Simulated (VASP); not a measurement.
# Hf7ZnO15 (a cell with a defect) in VASP: single point with LDA

Aim: the single point of Hf7ZnO15 (a cell with a defect) with LDA.

Everything below comes from runs of VASP 6.6.1. Logs are shortened: lines on timing, memory, paths and dates and some standing lists are left out, and cuts for length are marked.

### 1 The cell of the first run

The cell holds a defect, 23 atoms: a = 7.192 Å, b = 7.352 Å, c = 7.330 Å, α = 58.66°, β = 60.82°, γ = 60.52°.

### 2 Single point, LDA

INCAR

```
PREC = Accurate
ENCUT = 520
EDIFF = 1E-6
ISMEAR = -1
SIGMA = 0.01
LREAL = F
LASPH = T
NELM = 120
ALGO = Normal
ISIF = 2
LWAVE = F
LCHARG = F
NBANDS = 103
GGA_COMPAT = F
```

KPOINTS

```
Automatic mesh
0
Gamma
  1 1 1
  0.25 0.25 0.25
```

POSCAR

```
Hf7ZnO15
1.0
    0.0000000000      5.0697034800      5.1017273300
    5.2943205200      0.0000000000      5.1017273300
    5.2943205200      5.0697034800      0.0000000000
Hf Zn O
7 1 15
Direct
    0.2412196700      0.0134366300      0.0245364000
    0.2596117400      0.4799046800      0.9944864400
    0.7910638600      0.9802672700      0.5008673400
    0.2003989500      0.0445301600      0.5010792400
    0.7135387600      0.5190412500     -0.0055527600
    0.2481525100      0.4951397900      0.4739822900
    0.7463826700      0.9866513400      1.0128080700
    0.7227087900      0.4802518500      0.5451170100
    0.0148865000      0.3522827100      0.0455920100
    0.6436744300      0.7544250900      0.3093529700
    0.3780599800      0.4591766500      0.6849895600
    0.9159365800      0.9928550600      0.1606539200
    0.1261295900      0.3828436800      0.3468660100
    0.6196010200      0.8769719500      0.8631961700
    0.3454101800      0.6588037200      0.1115801700
    0.8568770600      0.1526446100      0.5971323900
    0.1394343800      0.8562051500      0.4075313300
    0.6259481900      0.3539981800      0.9132366000
    0.3784938900      0.1118648300      0.1360297500
    0.8805924500      0.6125124000      0.6378675300
    0.2508356800      0.1297655000      0.6991360800
    0.0663825500      0.7999441900      0.8521514800
    0.5814989300      0.2885035900      0.3454909400
```

Potentials or basis: VASP PAW LDA potentials, release 64 (Hf_pv, Zn, O).

Run with:

```console
cat potpaw_LDA.64/Hf_pv/POTCAR potpaw_LDA.64/Zn/POTCAR potpaw_LDA.64/O/POTCAR > POTCAR
mpirun -np 1 vasp_std > vasp.out
```

OUTCAR:

```text
PREC = Accurate
   ENCUT = 520
   EDIFF = 1E-6
   ISMEAR = -1
   LREAL = F
   LASPH = T
   NELM = 120
   ISIF = 2

 ion  position               nearest neighbor table
   1  0.241  0.013  0.025-  21 2.05  19 2.07  12 2.10  15 2.14   9 2.25  17 2.28  14 2.28   2 3.39
                             3 3.41   4 3.48   7 3.50   6 3.51   5 3.57   7 3.70   6 3.73   5 3.79
   2  0.260  0.480  0.994-  22 2.05  11 2.06  13 2.11   9 2.18  18 2.19  19 2.19  15 2.31   8 3.35
                             1 3.39   4 3.41   5 3.42   6 3.53   7 3.59   7 3.74   5 3.79   6 3.80
   3  0.791  0.980  0.501-  16 2.04  17 2.08  23 2.08  12 2.17  14 2.19  20 2.20   4 3.20   1 3.41
                             5 3.47   6 3.48   7 3.63   7 3.72   5 3.79
   4  0.200  0.045  0.501-  13 2.03  16 2.05  21 2.08  17 2.11  19 2.22  22 2.29   3 3.20   8 3.37
                             6 3.39   2 3.41   1 3.48   7 3.56   2 3.83   7 3.83   1 3.87
   5  0.714  0.519  0.994-   9 2.01  18 2.02  14 2.13  20 2.15  15 2.20  23 2.25   2 3.42   8 3.42
                             3 3.47   6 3.47   1 3.57   7 3.63   7 3.74   3 3.79   1 3.79   2 3.79
   6  0.248  0.495  0.474-  11 2.02  13 2.15  23 2.16  15 2.16  17 2.21  20 2.22  21 2.30   4 3.39
                             5 3.47   3 3.48   1 3.51   2 3.53   1 3.73   2 3.80
   7  0.746  0.987  0.013-  10 2.00  12 2.01  22 2.12  19 2.19  18 2.20  14 2.30  16 2.48   8 3.46
                             1 3.50   4 3.56   2 3.59   3 3.63   5 3.63   1 3.70   3 3.72   5 3.74
   8  0.723  0.480  0.545-  10 1.89  16 2.00  18 2.20  11 2.23  20 2.29  13 2.44   2 3.35   4 3.37
                             5 3.42   7 3.46
   9  0.015  0.352  0.046-   5 2.01   2 2.18   1 2.25
  10  0.644  0.754  0.309-   8 1.89   7 2.00
  11  0.378  0.459  0.685-   6 2.02   2 2.06   8 2.23
  12  0.916  0.993  0.161-   7 2.01   1 2.10   3 2.17
  13  0.126  0.383  0.347-   4 2.03   2 2.11   6 2.15   8 2.44
  14  0.620  0.877  0.863-   5 2.13   3 2.19   1 2.28   7 2.30
  15  0.345  0.659  0.112-   1 2.14   6 2.16   5 2.20   2 2.31
  16  0.857  0.153  0.597-   8 2.00   3 2.04   4 2.05   7 2.48
  17  0.139  0.856  0.408-   3 2.08   4 2.11   6 2.21   1 2.28
  18  0.626  0.354  0.913-   5 2.02   2 2.19   8 2.20   7 2.20
  19  0.378  0.112  0.136-   1 2.07   2 2.19   7 2.19   4 2.22
  20  0.881  0.613  0.638-   5 2.15   3 2.20   6 2.22   8 2.29
  21  0.251  0.130  0.699-   1 2.05   4 2.08   6 2.30
  22  0.066  0.800  0.852-   2 2.05   7 2.12   4 2.29
  23  0.581  0.289  0.345-   3 2.08   6 2.16   5 2.25

  LATTYP: Found a face centered orthorhombic cell.
 ALAT       =    10.1394069600
 B/A-ratio  =     1.0063167107
 C/A-ratio  =     1.0443057549

  Lattice vectors:

 A1 = (  -5.2943205200,   0.0000000000,  -5.1017273300)
 A2 = (  -5.2943205200,   5.0697034800,   0.0000000000)
 A3 = (   0.0000000000,   5.0697034800,  -5.1017273300)

Analysis of symmetry for initial positions (statically):
=====================================================================
 Subroutine PRICEL returns:
 Original cell was already a primitive cell.

 Routine SETGRP: Setting up the symmetry group for a
 face centered orthorhombic supercell.

 Subroutine GETGRP returns: Found  1 space group operations
 (whereof  1 operations were pure point group operations)
 out of a pool of  8 trial point group operations.

The static configuration has the point symmetry C_1 .

Analysis of symmetry for dynamics (positions and initial velocities):
=====================================================================
 Subroutine PRICEL returns:
 Original cell was already a primitive cell.

 Routine SETGRP: Setting up the symmetry group for a
 face centered orthorhombic supercell.

 Subroutine GETGRP returns: Found  1 space group operations
 (whereof  1 operations were pure point group operations)
 out of a pool of  8 trial point group operations.

The dynamic configuration has the point symmetry C_1 .

 Subroutine INISYM returns: Found  1 space group operations
 (whereof  1 operations are pure point group operations),
 and found     1 'primitive' translations

----------------------------------------------------------------------------------------

                                     Primitive cell

  volume of cell :     273.8672

  direct lattice vectors                    reciprocal lattice vectors
     0.000000000  5.069703480  5.101727330    -0.094440825  0.098625097  0.098006022
     5.294320520  0.000000000  5.101727330     0.094440825 -0.098625097  0.098006022
     5.294320520  5.069703480  0.000000000     0.094440825  0.098625097 -0.098006022

  length of vectors
     7.192323347  7.352377270  7.330192572     0.168080813  0.168080813  0.168080813

  position of ions in fractional coordinates (direct lattice)
     0.241219670  0.013436630  0.024536400
     0.259611740  0.479904680  0.994486440
     0.791063860  0.980267270  0.500867340
     0.200398950  0.044530160  0.501079240
     0.713538760  0.519041250  0.994447240
     0.248152510  0.495139790  0.473982290
[... 15 lines left out ...]
     0.066382550  0.799944190  0.852151480
     0.581498930  0.288503590  0.345490940

  ion indices of the primitive-cell ions
   primitive index   ion index
                 1           1
                 2           2
                 3           3
                 4           4
                 5           5
                 6           6
[... 15 lines left out ...]
                22          22
                23          23

----------------------------------------------------------------------------------------

 KPOINTS: Automatic mesh

Automatic generation of k-mesh.
 Grid dimensions read from file:
 generate k-points for:    1    1    1

 Generating k-lattice:

  Cartesian coordinates                     Fractional coordinates (reciprocal lattice)
    -0.094440825  0.098625097  0.098006022     1.000000000 -0.000000000  0.000000000
     0.094440825 -0.098625097  0.098006022    -0.000000000  1.000000000  0.000000000
     0.094440825  0.098625097 -0.098006022     0.000000000  0.000000000  1.000000000

  Length of vectors
     0.168080813  0.168080813  0.168080813

  Shift w.r.t. Gamma in fractional coordinates (k-lattice)
     0.250000000  0.250000000  0.250000000

 Subroutine IBZKPT returns following result:
 ===========================================

 Found      4 irreducible k-points:

 Following reciprocal coordinates:
            Coordinates               Weight
  0.250000  0.250000  0.250000      2.000000
  0.000000 -0.250000 -0.000000      2.000000
  0.000000 -0.000000 -0.250000      2.000000
 -0.250000  0.000000  0.000000      2.000000
   k-points           NKPTS =      4   k-points in BZ     NKDIM =      4   number of bands    NBANDS=    103
   number of dos      NEDOS =    301   number of ions     NIONS =     23
   total plane-waves  NPLWV = 169344
   dimension x,y,z NGX =    54 NGY =   56 NGZ =   56
   dimension x,y,z NGXF=   108 NGYF=  112 NGZF=  112
   ions per type =               7   1  15
   NGX,Y,Z   is equivalent  to a cutoff of  12.48, 12.66, 12.70 a.u.
   NGXF,Y,Z  is equivalent  to a cutoff of  24.96, 25.32, 25.40 a.u.
 SYSTEM =  unknown system
   PREC   = accura    normal or accurate (medium, high low for compatibility)
   ISTART =      0    job   : 0-new  1-cont  2-samecut
   ICHARG =      2    charge: 1-file 2-atom 10-const
   ISPIN  =      1    spin polarized calculation?
   LNONCOLLINEAR =      F non collinear calculations
   LSORBIT =      F    spin-orbit coupling
   LASPH  =      T    aspherical Exc in radial PAW
   ENCUT  =  520.0 eV  38.22 Ry    6.18 a.u.  13.37 13.67 13.63*2*pi/ulx,y,z
   NELM   =    120;   NELMIN=  2; NELMDL= -5     # of ELM steps
   EDIFF  = 0.1E-05   stopping-criterion for ELM
   LREAL  =      F    real-space projection
   EDIFFG = 0.1E-04   stopping-criterion for IOM
   NSW    =      0    number of steps for IOM
   IBRION =     -1    ionic relax: 0-MD 1-quasi-New 2-CG
   NFREE  =      0    steps in history (QN), initial steepest desc. (CG)
   ISIF   =      2    stress and relaxation
   ISYM   =      2    0-nonsym 1-usesym 2-fastsym
   POTIM  = 0.5000    time-step for ionic-motion
   TEBEG  =    0.0;   TEEND  =   0.0 temperature during run
   PSTRESS=    0.0 pullay stress
   NELECT =     172.0000    total number of electrons
   NUPDOWN=      -1.0000    fix difference up-down
   EMIN   =  10.00;   EMAX   =-10.00  energy-range for DOS
   EFERMI =   0.00;   METHOD = LEGACY
   ISMEAR =    -1;   SIGMA  =   0.01  broadening in eV -4-tet -1-fermi 0-gaus
   EFERMI_NEDOS =   21; number of points for ismear=-14 and -15
   IALGO  =     38    algorithm
   IMIX   =      4    mixing-type and parameters
     AMIX     =   0.40;   BMIX     =  1.00
     AMIX_MAG =   1.60;   BMIX_MAG =  1.00
  volume/ion in A,a.u.               =      11.91        80.35
  Fermi-wavevector in a.u.,A,eV,Ry     =   1.401967  2.649333 26.742388  1.965510
  Thomas-Fermi vector in A             =   2.524775
   LORBIT       =      0    0 simple, 1 ext, 2 COOP (PROOUT), +10 PAW based schemes
   GGA     = CA    functional components
   LHFCALC =     F    Hartree Fock is set to
   AEXX    =    0.0000 exact exchange contribution
   IVDW    =     0    specifies the selected vdW correction
   LEPSILON=     F    determine dielectric tensor
   LRPA    =     F    only Hartree local field effects (RPA)
 non-spin polarized calculation
  energy-cutoff  :      520.00
  volume of cell :      273.87
 maximum number of plane-waves:      7389
 NGX is ok and might be reduce to    54
   NGX = 27   NGY = 27   NGZ = 27

 number of electron     172.0000012 magnetization

 Free energy of the ion-electron system (eV)
  ---------------------------------------------------
  ext. energy  EPLUGINS =         0.00000000
  ---------------------------------------------------
  free energy    TOTEN  =      -238.12258087 eV

  energy without entropy =     -238.12258087  energy(sigma->0) =     -238.12258087

 E-fermi :   2.8769     XC(G=0): -11.7401

 val. band max:        2.6326243562   @ k =  -0.2500   0.0000   0.0000
 cond. band min:       5.9725630750   @ k =   0.2500   0.2500   0.2500
 fundamental gap:      3.3399387187
 Fermi energy:         2.8769275488

 k-point     1 :       0.2500    0.2500    0.2500
  band No.  band energies     occupation
      1     -27.3216      2.00000
      2     -27.1079      2.00000
      3     -27.0566      2.00000
      4     -26.9964      2.00000
      5     -26.9434      2.00000
      6     -26.9171      2.00000
[... 90 lines left out ...]
     97       8.0064      0.00000
     98       8.0377      0.00000

 k-point     2 :       0.0000   -0.2500   -0.0000
  band No.  band energies     occupation
      1     -27.3327      2.00000
      2     -27.1084      2.00000
      3     -27.0592      2.00000
      4     -27.0028      2.00000
      5     -26.9384      2.00000
      6     -26.9033      2.00000
[... 90 lines left out ...]
     97       7.9756      0.00000
     98       8.0363      0.00000

 k-point     3 :       0.0000   -0.0000   -0.2500
  band No.  band energies     occupation
      1     -27.3300      2.00000
      2     -27.1104      2.00000
      3     -27.0406      2.00000
      4     -26.9857      2.00000
      5     -26.9393      2.00000
      6     -26.9179      2.00000
[... 90 lines left out ...]
     97       7.9822      0.00000
     98       8.1145      0.00000

 k-point     4 :      -0.2500    0.0000    0.0000
  band No.  band energies     occupation
      1     -27.3271      2.00000
      2     -27.1171      2.00000
      3     -27.0609      2.00000
      4     -26.9921      2.00000
      5     -26.9457      2.00000
      6     -26.9053      2.00000
[... 90 lines left out ...]
     97       7.9987      0.00000
     98       8.0790      0.00000
 [bands above 98 left out]

------------------------ aborting loop because EDIFF is reached ----------------------------------------

  FORCE on cell =-STRESS in cart. coord.  units (eV):
  Direction    XX          YY          ZZ          XY          YZ          ZX
  --------------------------------------------------------------------------------------
  -------------------------------------------------------------------------------------
  Total      -31.3256218    -21.6666830    -17.4152442      1.3299867      6.5362346      3.2467688
  in kB     -183.2610855   -126.7543823   -101.8826245      7.7806853     38.2382654     18.9942399
  external PRESSURE =    -137.2993641 kB  Pullay stress =       0.0000000 kB

 VOLUME and BASIS-vectors are now :
 -----------------------------------------------------------------------------
  energy-cutoff  :      520.00
  volume of cell :      273.87
      direct lattice vectors                 reciprocal lattice vectors
     0.000000000  5.069703480  5.101727330    -0.094440825  0.098625097  0.098006022
     5.294320520  0.000000000  5.101727330     0.094440825 -0.098625097  0.098006022
     5.294320520  5.069703480  0.000000000     0.094440825  0.098625097 -0.098006022

 POSITION                                       TOTAL-FORCE (eV/Angst)
 -----------------------------------------------------------------------------------
      0.20104      1.34730      1.29919         0.172770      0.016414      0.102378
      7.80590      6.35791      3.77281        -0.190802      0.009757     -0.058171
      7.84160      6.54971      9.03685         0.011155      0.193926      0.225741
      2.88863      3.55629      1.24956         0.258402     -0.667884      0.081704
      8.01289      8.65898      6.28829        -0.266280     -0.186316     -0.279877
      5.13084      3.66101      3.79207        -0.270831     -0.037075      0.090905
[... 15 lines left out ...]
      8.74672      4.65670      4.41976         0.085947      0.183816      0.054652
      3.35657      4.69956      4.43852         0.068921     -0.014117      0.145107
 -----------------------------------------------------------------------------------
    total drift:                               -0.000039     -0.000186     -0.000465

  FREE ENERGIE OF THE ION-ELECTRON SYSTEM (eV)
  ---------------------------------------------------
  free  energy   TOTEN  =      -238.1225808689 eV

  energy  without entropy=     -238.1225808689  energy(sigma->0) =     -238.12258087
```

Run time: 5.4 min. Hardware: 1 thread of Intel Xeon 8481C, shared host; peak memory 0.37 GiB.

Results:

- Free energy: -238.1226 eV
- Pressure: -13.7 GPa
- Largest force: 0.721 eV/Å
- Band gap on the k mesh: 3.34 eV

Forces in eV/Å, atoms in the order of the input:
```
Hf   0.173  0.016  0.102
Hf  -0.191  0.010 -0.058
Hf   0.011  0.194  0.226
Hf   0.258 -0.668  0.082
Hf  -0.266 -0.186 -0.280
Hf  -0.271 -0.037  0.091
Hf   0.168  0.050 -0.264
Zn   0.059  0.052 -0.080
O    0.022 -0.064  0.181
O   -0.139 -0.027  0.329
O    0.072 -0.156 -0.376
O   -0.039  0.042  0.037
O   -0.354  0.413 -0.051
O   -0.080  0.140 -0.036
O    0.073  0.108  0.027
O   -0.159  0.097  0.019
O    0.088 -0.092 -0.073
O    0.210 -0.018  0.018
O   -0.020 -0.135 -0.005
O    0.180  0.059  0.157
O    0.051  0.031 -0.244
O    0.086  0.184  0.055
O    0.069 -0.014  0.145
```

Levels at points of the mesh, in eV from the valence-band top:
```tsv
k point	band 82	band 83	band 84	band 85	band 86	band 87	band 88	band 89	band 90	band 91
(0.25, 0.25, 0.25)	-0.59	-0.45	-0.33	-0.17	-0.04	3.34	4.21	4.28	4.56	4.70
```

Caveat: spin-orbit coupling is left out, which moves the levels of the heavy elements.
